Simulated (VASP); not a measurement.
# Settings for CaSe: energy along a vibration (SMASS = -2)

CaSe, atoms displaced along the mode, 2 atoms in the cell. PBE, energy along a line of displacements; PAW potentials Se, Ca_sv (PBE set). VASP 6.6.1.

Wanted: harmonic frequency within 1 %.

Mode: optical mode at Gamma along [111].

POSCAR of the starting run:
```
CaSe
1.0
    0.0000000000      2.9560000000      2.9560000000
    2.9560000000      0.0000000000      2.9560000000
    2.9560000000      2.9560000000      0.0000000000
Se Ca
1 1
Direct
    0.4973698821      0.4973698821      0.4973698821
    0.0051824703      0.0051824703      0.0051824703

    0.0038873143   0.0038873143   0.0038873143
   -0.0076596911  -0.0076596911  -0.0076596911
```

The series start from k mesh: 5 × 5 × 5; Cutoff (eV): 350; Step along the mode (Å): 0.02; Electronic threshold (eV): 1e-7; Precision and projection: Accurate, reciprocal space. Each series keeps the choices made before it, and each single choice may use up half of a tolerance.

## k mesh

| k mesh | Harmonic frequency (THz) |
|---|---|
| 2 × 2 × 2 | 1.68 |
| 3 × 3 × 3 | 4.932 |
| 4 × 4 × 4 | 5.285 |
| 5 × 5 × 5 | 5.35 |
| 6 × 6 × 6 | 5.378 |
| 7 × 7 × 7 (reference) | 5.385 |

Chosen: 6 × 6 × 6, the loosest value from which every tighter one stays within half of the tolerance.

## Cutoff (eV)

| Cutoff (eV) | Harmonic frequency (THz) |
|---|---|
| 190 | 5.77 |
| 230 | 5.366 |
| 270 | 5.376 |
| 310 | 5.374 |
| 350 | 5.378 |
| 400 (reference) | 5.381 |

Chosen: 230.

## Electronic threshold (eV)

| Electronic threshold (eV) | Harmonic frequency (THz) | Time (s) |
|---|---|---|
| 0.001 | 5.373 | 30 |
| 0.0001 | 5.373 | 35 |
| 1e-5 | 5.373 | 45 |
| 1e-6 | 5.373 | 44 |
| 1e-7 | 5.373 | 48 |
| 1e-8 (reference) | 5.373 | 70 |

Chosen: 0.001.

## Precision and projection

| Precision and projection | Harmonic frequency (THz) |
|---|---|
| Accurate, reciprocal space | 5.373 |
| Normal, reciprocal space | 5.377 |
| Normal, Auto | 5.39 |

Chosen: Normal, reciprocal space; it ran faster than the first row here, though the host's load varied.

Also changed on the way: Step along the mode (Å): 0.08.

## All choices together

| Input | Harmonic frequency (THz) | Time (s) |
|---|---|---|
| defaults on a coarse mesh (naive) | 4.923 | 7.5 |
| chosen settings | 5.377 | 21 |
| reference settings throughout | 5.369 | 129 |

The tolerance is met.

## The input

INCAR:
```
SYSTEM = CaSe
GGA = PE ; PREC = Normal
ENCUT = 230 ; EDIFF = 0.001
ALGO = Normal ; LREAL = .FALSE.
LASPH = .TRUE. ; ISMEAR = 0
SIGMA = 0.03 ; ISYM = 0
LWAVE = .FALSE. ; LCHARG = .FALSE.
IBRION = 0 ; SMASS = -2
POTIM = 1 ; NSW = 9
NELMIN = 4 ; KPAR = 2
```

KPOINTS:
```
Automatic mesh
0
Gamma
  6 6 6
  0 0 0
```

POSCAR:
```
CaSe
1.0
    0.0000000000      2.9560000000      2.9560000000
    2.9560000000      0.0000000000      2.9560000000
    2.9560000000      2.9560000000      0.0000000000
Se Ca
1 1
Direct
    0.4894795282      0.4894795282      0.4894795282
    0.0207298811      0.0207298811      0.0207298811

    0.0155492573   0.0155492573   0.0155492573
   -0.0306387643  -0.0306387643  -0.0306387643
```

Commands:
```
cat potpaw_PBE.64/Se/POTCAR potpaw_PBE.64/Ca_sv/POTCAR > POTCAR
mpirun -np 2 vasp_std > vasp.out
```

Limits: NELMIN = 4 forces that many electronic steps, so a loose EDIFF looks better here than it is.

The chosen input took VASP 6.6.1 21 s on 2 cores (Intel Xeon Platinum 8259CL @ 2.50GHz (Skylake/Cascade Lake)), a shared host.
